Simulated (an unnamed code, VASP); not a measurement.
# Cross-check of SnTe between VASP and the unnamed code, part 2 of 2

One calculation is typed for both programs; each brings its own data sets. How far apart do they land? The cell is taken from a series of runs on this material, whose earlier steps may have relaxed, scaled, displaced or heated it; both programs get it as it stands.

VASP 6.6.1 and the unnamed code.

So far: Set-up; the unnamed code: elastic constants, LDA.

## (3) VASP: elastic constants, LDA

Level of this step: LDA; plane waves and PAW (Sn_d, Te) (VASP).

The same cell, functional (in two slightly different forms), mesh and smearing now go to VASP, with its own data sets.

Lines of VASP's logs that name or quote its potential files are left out.

INCAR

```
SYSTEM = SnTe
PREC = Accurate
ENCUT = 500
EDIFF = 1E-08
NELM = 120
ISMEAR = 0
SIGMA = 0.01
LREAL = .FALSE.
ALGO = Normal
GGA = PW92
NBANDS = 16
LORBIT = 11
LWAVE = .FALSE.
LCHARG = .FALSE.
ISIF = 3
IBRION = 6
NFREE = 2
POTIM = 0.015
NSW = 1
LASPH = .TRUE.
GGA_COMPAT = .FALSE.
EFERMI = MIDGAP
```

POSCAR

```
SnTe
1.0
    0.0000000000      3.1218088705      3.1218088705
    3.1218088705      0.0000000000      3.1218088705
    3.1218088705      3.1218088705      0.0000000000
Sn Te
1 1
Direct
    0.0000000000      0.0000000000      0.0000000000
    0.5000000000      0.5000000000      0.5000000000
```

KPOINTS

```
Automatic mesh
0
Gamma
6 6 6
0 0 0
```

PAW data sets: Sn_d and Te (LDA family, release 64).

Launch:

```console
$ mpirun -np 1 vasp_std
```

Numbers of over 12 decimals in the logs are rounded to 6 here.

Log:

```text
[banner, memory and clock lines left out]
running    1 mpi-ranks, on    1 nodes
 distrk:  each k-point on    1 cores,    1 groups
 distr:  one band on    1 cores,    1 groups

 POSCAR found type information on POSCAR SnTe
 POSCAR found :  2 types and       2 ions
|                                                                             |
|               ----> ADVICE to this user running VASP <----                  |
|                                                                             |
|     You enforced a specific xc type in the INCAR file but a different       |
|     [... a line on the potential file left out ...]
|     I HOPE YOU KNOW WHAT YOU ARE DOING!                                     |
|                                                                             |

 LDA part: xc-table for (Slater(with rela. corr.)+PW92), standard interpolation
 POSCAR, INCAR and KPOINTS ok, starting setup
 FFT: planning ... GRIDC
 FFT: planning ... GRID_SOFT
 FFT: planning ... GRID
 WAVECAR not read
 entering main loop
       N       E                     dE             d eps       ncg     rms          rms(c)
DAV:   1     0.121420301242E+03    0.12142E+03   -0.95510E+03   512   0.143E+03
DAV:   2     0.146375342744E+01   -0.11996E+03   -0.11699E+03   568   0.356E+02
DAV:   3    -0.860240216325E+01   -0.10066E+02   -0.10025E+02   648   0.888E+01
DAV:   4    -0.887158925240E+01   -0.26919E+00   -0.26913E+00   640   0.155E+01
DAV:   5    -0.888448162312E+01   -0.12892E-01   -0.12892E-01   736   0.314E+00    0.549E+00
DAV:   6    -0.883119981049E+01    0.53282E-01   -0.11049E-01   760   0.245E+00    0.348E+00
DAV:   7    -0.882672193788E+01    0.44779E-02   -0.44150E-02   672   0.117E+00    0.652E-01
DAV:   8    -0.882563503528E+01    0.10869E-02   -0.75980E-03   632   0.716E-01    0.164E-01
DAV:   9    -0.882567774185E+01   -0.42707E-04   -0.59998E-04   728   0.231E-01    0.634E-02
DAV:  10    -0.882565240286E+01    0.25339E-04   -0.85311E-05   672   0.862E-02    0.261E-02
DAV:  11    -0.882565315386E+01   -0.75101E-06   -0.19872E-05   656   0.372E-02    0.836E-03
DAV:  12    -0.882565270236E+01    0.45150E-06   -0.21614E-06   680   0.148E-02    0.563E-03
DAV:  13    -0.882565270467E+01   -0.23106E-08   -0.41563E-07   648   0.493E-03    0.666E-03
DAV:  14    -0.882565269214E+01    0.12536E-07   -0.48569E-08   600   0.107E-03    0.121E-03
DAV:  15    -0.882565269265E+01   -0.51568E-09   -0.38381E-09   392   0.440E-04
   1 F= -.88256527E+01 E0= -.88256527E+01  d E =-.210551E-45
[... from here on, the cycles between the ionic steps are left out ...]
   2 F= -.88193728E+01 E0= -.88193728E+01  d E =-.820921E-34
   3 F= -.88205341E+01 E0= -.88205341E+01  d E =-.604640E-76
   9 F= -.88250981E+01 E0= -.88250981E+01  d E =-.203211E-18
  10 F= -.88250979E+01 E0= -.88250979E+01  d E =-.203301E-18
  11 F= -.88250981E+01 E0= -.88250981E+01  d E =-.203389E-18
  12 F= -.88250979E+01 E0= -.88250979E+01  d E =-.203250E-18
  13 F= -.88250981E+01 E0= -.88250981E+01  d E =-.203193E-18
  14 F= -.88256988E+01 E0= -.88256988E+01  d E =-.109258E-46
  15 F= -.88256988E+01 E0= -.88256988E+01  d E =-.109016E-46
  16 F= -.88257041E+01 E0= -.88257041E+01  d E =-.109121E-46
 Finite differences progress:
  Degree of freedom:   8/  8
  Displacement:        1/  2
  Total:              15/ 16
 bond charge predicted
       N       E                     dE             d eps       ncg     rms          rms(c)
DAV:   1    -0.882480886914E+01    0.89520E-03   -0.35860E-01   976   0.216E+00    0.122E-01
DAV:   2    -0.882573331360E+01   -0.92444E-03   -0.10144E-02  1136   0.534E-01    0.426E-02
DAV:   3    -0.882570714977E+01    0.26164E-04   -0.15992E-04  1256   0.803E-02    0.249E-02
DAV:   4    -0.882570424508E+01    0.29047E-05   -0.28076E-05  1232   0.263E-02    0.102E-02
DAV:   5    -0.882570406267E+01    0.18240E-06   -0.35507E-06  1128   0.978E-03    0.978E-03
DAV:   6    -0.882570407777E+01   -0.15100E-07   -0.24923E-07  1392   0.281E-03    0.864E-03
DAV:   7    -0.882570407246E+01    0.53078E-08   -0.38009E-08  1144   0.133E-03
  17 F= -.88257041E+01 E0= -.88257041E+01  d E =-.109436E-46
 Finite differences progress:
  Degree of freedom:   8/  8
  Displacement:        2/  2
  Total:              16/ 16
```

OUTCAR, selected parts (step 3):

```text
ion  position               nearest neighbor table
   1  0.000  0.000  0.000-   2 3.12   2 3.12   2 3.12   2 3.12   2 3.12   2 3.12
   2  0.500  0.500  0.500-   1 3.12   1 3.12   1 3.12   1 3.12   1 3.12   1 3.12

  LATTYP: Found a face centered cubic cell.
 ALAT       =     6.2436177410

 Subroutine GETGRP returns: Found 48 space group operations
 (whereof 48 operations were pure point group operations)

The static configuration has the point symmetry O_h .

 Found     16 irreducible k-points:

   k-points           NKPTS =     16   k-points in BZ     NKDIM =     16   number of bands    NBANDS=     16

   dimension x,y,z NGX =    32 NGY =   32 NGZ =   32
   dimension x,y,z NGXF=    64 NGYF=   64 NGZF=   64

   ENCUT  =  500.0 eV  36.75 Ry    6.06 a.u.   8.05  8.05  8.05*2*pi/ulx,y,z

   NELECT =      20.0000    total number of electrons

 k-points in reciprocal lattice and weights: Automatic mesh
   0.00000000  0.00000000  0.00000000       0.005
   0.16666667  0.00000000  0.00000000       0.037
   0.33333333  0.00000000  0.00000000       0.037
   0.50000000  0.00000000  0.00000000       0.019
   0.16666667  0.16666667  0.00000000       0.028
   0.33333333  0.16666667  0.00000000       0.111
   0.50000000  0.16666667  0.00000000       0.111
  -0.33333333  0.16666667  0.00000000       0.111
  -0.16666667  0.16666667  0.00000000       0.056
[...]
-0.33333333  0.33333333  0.16666667       0.111
  -0.33333333  0.50000000  0.16666667       0.056

 average (electrostatic) potential at core
       1-100.1131       2 -88.4351

 E-fermi :   7.1243

 k-point     1 :       0.0000    0.0000    0.0000
  band No.  band energies     occupation
    ...
      6      -5.9342      2.00000
      7       2.4056      2.00000
      8       4.8955      2.00000
      9       4.8962      2.00000
     10       4.8962      2.00000
     11      10.4349      0.00000
     12      10.4349      0.00000
     13      10.4372      0.00000
     14      11.8265      0.00000
     15      11.8280      0.00000
    ...

 k-point     2 :       0.1667    0.0000    0.0000
  band No.  band energies     occupation
    ...
      6      -5.6930      2.00000
      7       1.2184      2.00000
      8       4.9412      2.00000
      9       4.9418      2.00000
     10       5.6846      2.00000
     11       9.3698      0.00000
     12       9.3700      0.00000
     13       9.4213      0.00000
     14      11.7909      0.00000
     15      12.3941      0.00000
    ...

 k-point     3 :       0.3333    0.0000    0.0000
  band No.  band energies     occupation
    ...
      6      -5.0598      2.00000
      7      -0.5383      2.00000
      8       5.1067      2.00000
      9       5.1075      2.00000
     10       6.4781      2.00000
     11       7.9912      0.00000
     12       7.9923      0.00000
     13       8.0747      0.00000
     14      12.9325      0.00000
     15      13.9373      0.00000
    ...

  Total       -0.0589908     -0.0610536     -0.0610536      0.0000000      0.0000000     -0.0000000
  in kB       -1.5532654     -1.6075815     -1.6075815      0.0000000      0.0000000     -0.0000000
  external PRESSURE =      -1.5894761 kB  Pullay stress =       0.0000000 kB

  energy-cutoff  :      500.00
  volume of cell :       60.85
      direct lattice vectors                 reciprocal lattice vectors
     0.000000000  3.121808871  3.121808871    -0.160163553  0.160163553  0.160163553
     3.121808871  0.000000000  3.121808871     0.160163553 -0.160163553  0.160163553
     3.121808871  3.121808871  0.000000000     0.160163553  0.160163553 -0.160163553

 POSITION                                       TOTAL-FORCE (eV/Angst)
 -----------------------------------------------------------------------------------
      0.00000      0.00000      0.00000         0.006694      0.000000      0.000000
      3.10681      3.12181      3.12181        -0.006694      0.000000      0.000000
 -----------------------------------------------------------------------------------
    total drift:                               -0.000133     -0.000000     -0.000000

  FREE ENERGIE OF THE ION-ELECTRON SYSTEM (eV)
  ---------------------------------------------------
  free  energy   TOTEN  =        -8.8257040725 eV

  energy  without entropy=       -8.8257040725  energy(sigma->0) =       -8.82570407

  SYMMETRIZED ELASTIC MODULI (kBar)
 Direction    XX          YY          ZZ          XY          YZ          ZX
 --------------------------------------------------------------------------------
 XX        1340.6326    109.2885    109.2885     -0.0000      0.0000      0.0000
 YY         109.2885   1340.6326    109.2885     -0.0000     -0.0000      0.0000
 ZZ         109.2885    109.2885   1340.6326     -0.0000     -0.0000      0.0000
 XY          -0.0000     -0.0000     -0.0000    131.9026     -0.0000      0.0000
 YZ           0.0000     -0.0000     -0.0000     -0.0000    131.9026      0.0000
 ZX           0.0000      0.0000      0.0000      0.0000      0.0000    131.9026
 --------------------------------------------------------------------------------

 Eigenvectors and eigenvalues of the dynamical matrix
 ----------------------------------------------------

   1 f  =    0.018450 THz     0.115928 2PiTHz    0.615442 cm-1     0.076305 meV
             X         Y         Z           dx          dy          dz
      0.000000  0.000000  0.000000     0.000000   -0.704253    0.000000
      3.121809  3.121809  3.121809     0.000000   -0.709949    0.000000

   2 f  =    0.018450 THz     0.115928 2PiTHz    0.615442 cm-1     0.076305 meV
             X         Y         Z           dx          dy          dz
      0.000000  0.000000  0.000000    -0.704253    0.000000    0.000000
      3.121809  3.121809  3.121809    -0.709949    0.000000    0.000000

   3 f  =    0.018450 THz     0.115928 2PiTHz    0.615442 cm-1     0.076305 meV
             X         Y         Z           dx          dy          dz
      0.000000  0.000000  0.000000     0.000000    0.000000   -0.704253
      3.121809  3.121809  3.121809     0.000000    0.000000   -0.709949

   4 f/i=    1.315729 THz     8.266967 2PiTHz   43.887984 cm-1     5.441414 meV
             X         Y         Z           dx          dy          dz
      0.000000  0.000000  0.000000     0.000000    0.709949    0.000000
      3.121809  3.121809  3.121809     0.000000   -0.704253    0.000000

   5 f/i=    1.315729 THz     8.266967 2PiTHz   43.887984 cm-1     5.441414 meV
             X         Y         Z           dx          dy          dz
      0.000000  0.000000  0.000000     0.000000    0.000000   -0.709949
      3.121809  3.121809  3.121809     0.000000    0.000000    0.704253

   6 f/i=    1.315729 THz     8.266967 2PiTHz   43.887984 cm-1     5.441414 meV
             X         Y         Z           dx          dy          dz
      0.000000  0.000000  0.000000    -0.709949    0.000000    0.000000
      3.121809  3.121809  3.121809     0.704253    0.000000    0.000000

 ELASTIC MODULI CONTR FROM IONIC RELAXATION (kBar)
 Direction    XX          YY          ZZ          XY          YZ          ZX
 --------------------------------------------------------------------------------
 XX           0.0000      0.0000      0.0000      0.0000      0.0000      0.0000
 YY           0.0000      0.0000      0.0000      0.0000      0.0000      0.0000
 ZZ           0.0000      0.0000      0.0000      0.0000      0.0000      0.0000
 XY           0.0000      0.0000      0.0000      0.0000      0.0000      0.0000
 YZ           0.0000      0.0000      0.0000      0.0000      0.0000      0.0000
 ZX           0.0000      0.0000      0.0000      0.0000      0.0000      0.0000
 --------------------------------------------------------------------------------

 TOTAL ELASTIC MODULI (kBar)
 Direction    XX          YY          ZZ          XY          YZ          ZX
 --------------------------------------------------------------------------------
 XX        1340.6326    109.2885    109.2885     -0.0000      0.0000      0.0000
 YY         109.2885   1340.6326    109.2885     -0.0000     -0.0000      0.0000
 ZZ         109.2885    109.2885   1340.6326     -0.0000     -0.0000      0.0000
 XY          -0.0000     -0.0000     -0.0000    131.9026     -0.0000      0.0000
 YZ           0.0000     -0.0000     -0.0000     -0.0000    131.9026      0.0000
 ZX           0.0000      0.0000      0.0000      0.0000      0.0000    131.9026
 --------------------------------------------------------------------------------

 total charge
# of ion       s       p       d       tot
------------------------------------------
    1        1.366   0.781   9.986  12.133
    2        1.399   1.967   0.034   3.400
--------------------------------------------------
tot          2.765   2.748  10.021  15.533

[... 3 further parts left out ...]
```

CONTCAR:

```
SnTe
   1.00000000000000
     0.0000000000000000    3.1218088705000002    3.1218088705000002
     3.1218088705000002    0.0000000000000000    3.1218088705000002
     3.1218088705000002    3.1218088705000002    0.0000000000000000
  Sn              Te
     1     1
Direct
     0.0000000000000000    0.0000000000000000    0.0000000000000000
     0.5024024532926639    0.4975975467073361    0.4975975467073361
```

Levels, forces or a CONTCAR printed for this step are those of its last displaced cell, not of the structure at rest.

## (4) Comparison

Known differences besides the potentials themselves: the data sets hold 30 valence electrons in the unnamed code (on its default PAW (the set named soft_2) files) and 20 in VASP; the cutoff is 260 eV in the unnamed code and 500 eV in VASP; VASP's log shows a relativistic correction to its local exchange, the unnamed code's none; VASP takes each elastic constant from one size of strain, the unnamed code from those that its log lists; the unnamed code's log warns that its cutoff lies below the recommended one. Total energies have different zeros and are not compared.

Compared:

```csv
quantity,unnamed code,VASP,difference
C11 (GPa),126.3,134.1,-5.80 %
C22 (GPa),126.3,134.1,-5.80 %
C33 (GPa),126.3,134.1,-5.80 %
C12 (GPa),4.9,10.9,-55.09 %
C13 (GPa),4.9,10.9,-55.09 %
C23 (GPa),4.9,10.9,-55.09 %
C44 (GPa),12.0,13.2,-8.68 %
C55 (GPa),12.0,13.2,-8.68 %
C66 (GPa),12.0,13.2,-8.68 %
```

## (5) Other set-ups

Further runs change the set-up of one program: the unnamed code's method, potentials or start, or VASP's data sets, cutoff or form of LDA. The table gives the unnamed code less VASP for each quantity, since a change that brings one quantity closer may part another.

```csv
run,C11 (%),C22 (%),C33 (%),C12 (%),C13 (%),C23 (%)
as above,-5.8,-5.8,-5.8,-55,-55,-55
VASP with the data sets Sn_sv_GW and Te and a cutoff of 600 eV,-10,-10,-10,-62,-62,-62
```

## (6) Summary of results

| Property | Result |
| --- | --- |
| difference in C12 (elastic constants, LDA) | -55 % |

**Reading.** The difference in C12 is -55 % (elastic constants, LDA), beyond the 5 % picked in this series as the mark of a large difference. The data sets hold unlike numbers of valence electrons (30 in the unnamed code and 20 in VASP), so part of the differences may come from the potentials. Elastic constants, LDA, VASP with the data sets Sn_sv_GW and Te and a cutoff of 600 eV: the difference in C11 goes from -5.8 to -10 %; the difference in C22 goes from -5.8 to -10 %; the difference in C33 goes from -5.8 to -10 %. How closely two codes agree says nothing of how well the functional describes the real material.

[Lines on the potential files, build, host, timing and source positions are cut from VASP's logs without a mark.]

[Logs are printed without paths, hosts, clocks, repeated set-up lines and the standing remarks that a program may print on its own settings, such as how far it seeks lower states.]

[Hosts, paths, dates, database ids (printed as entryN), source tags and the programs' standing remarks are cut or masked in the printed files.]

[VASP runs that did not converge can be left out without a line of their own.]
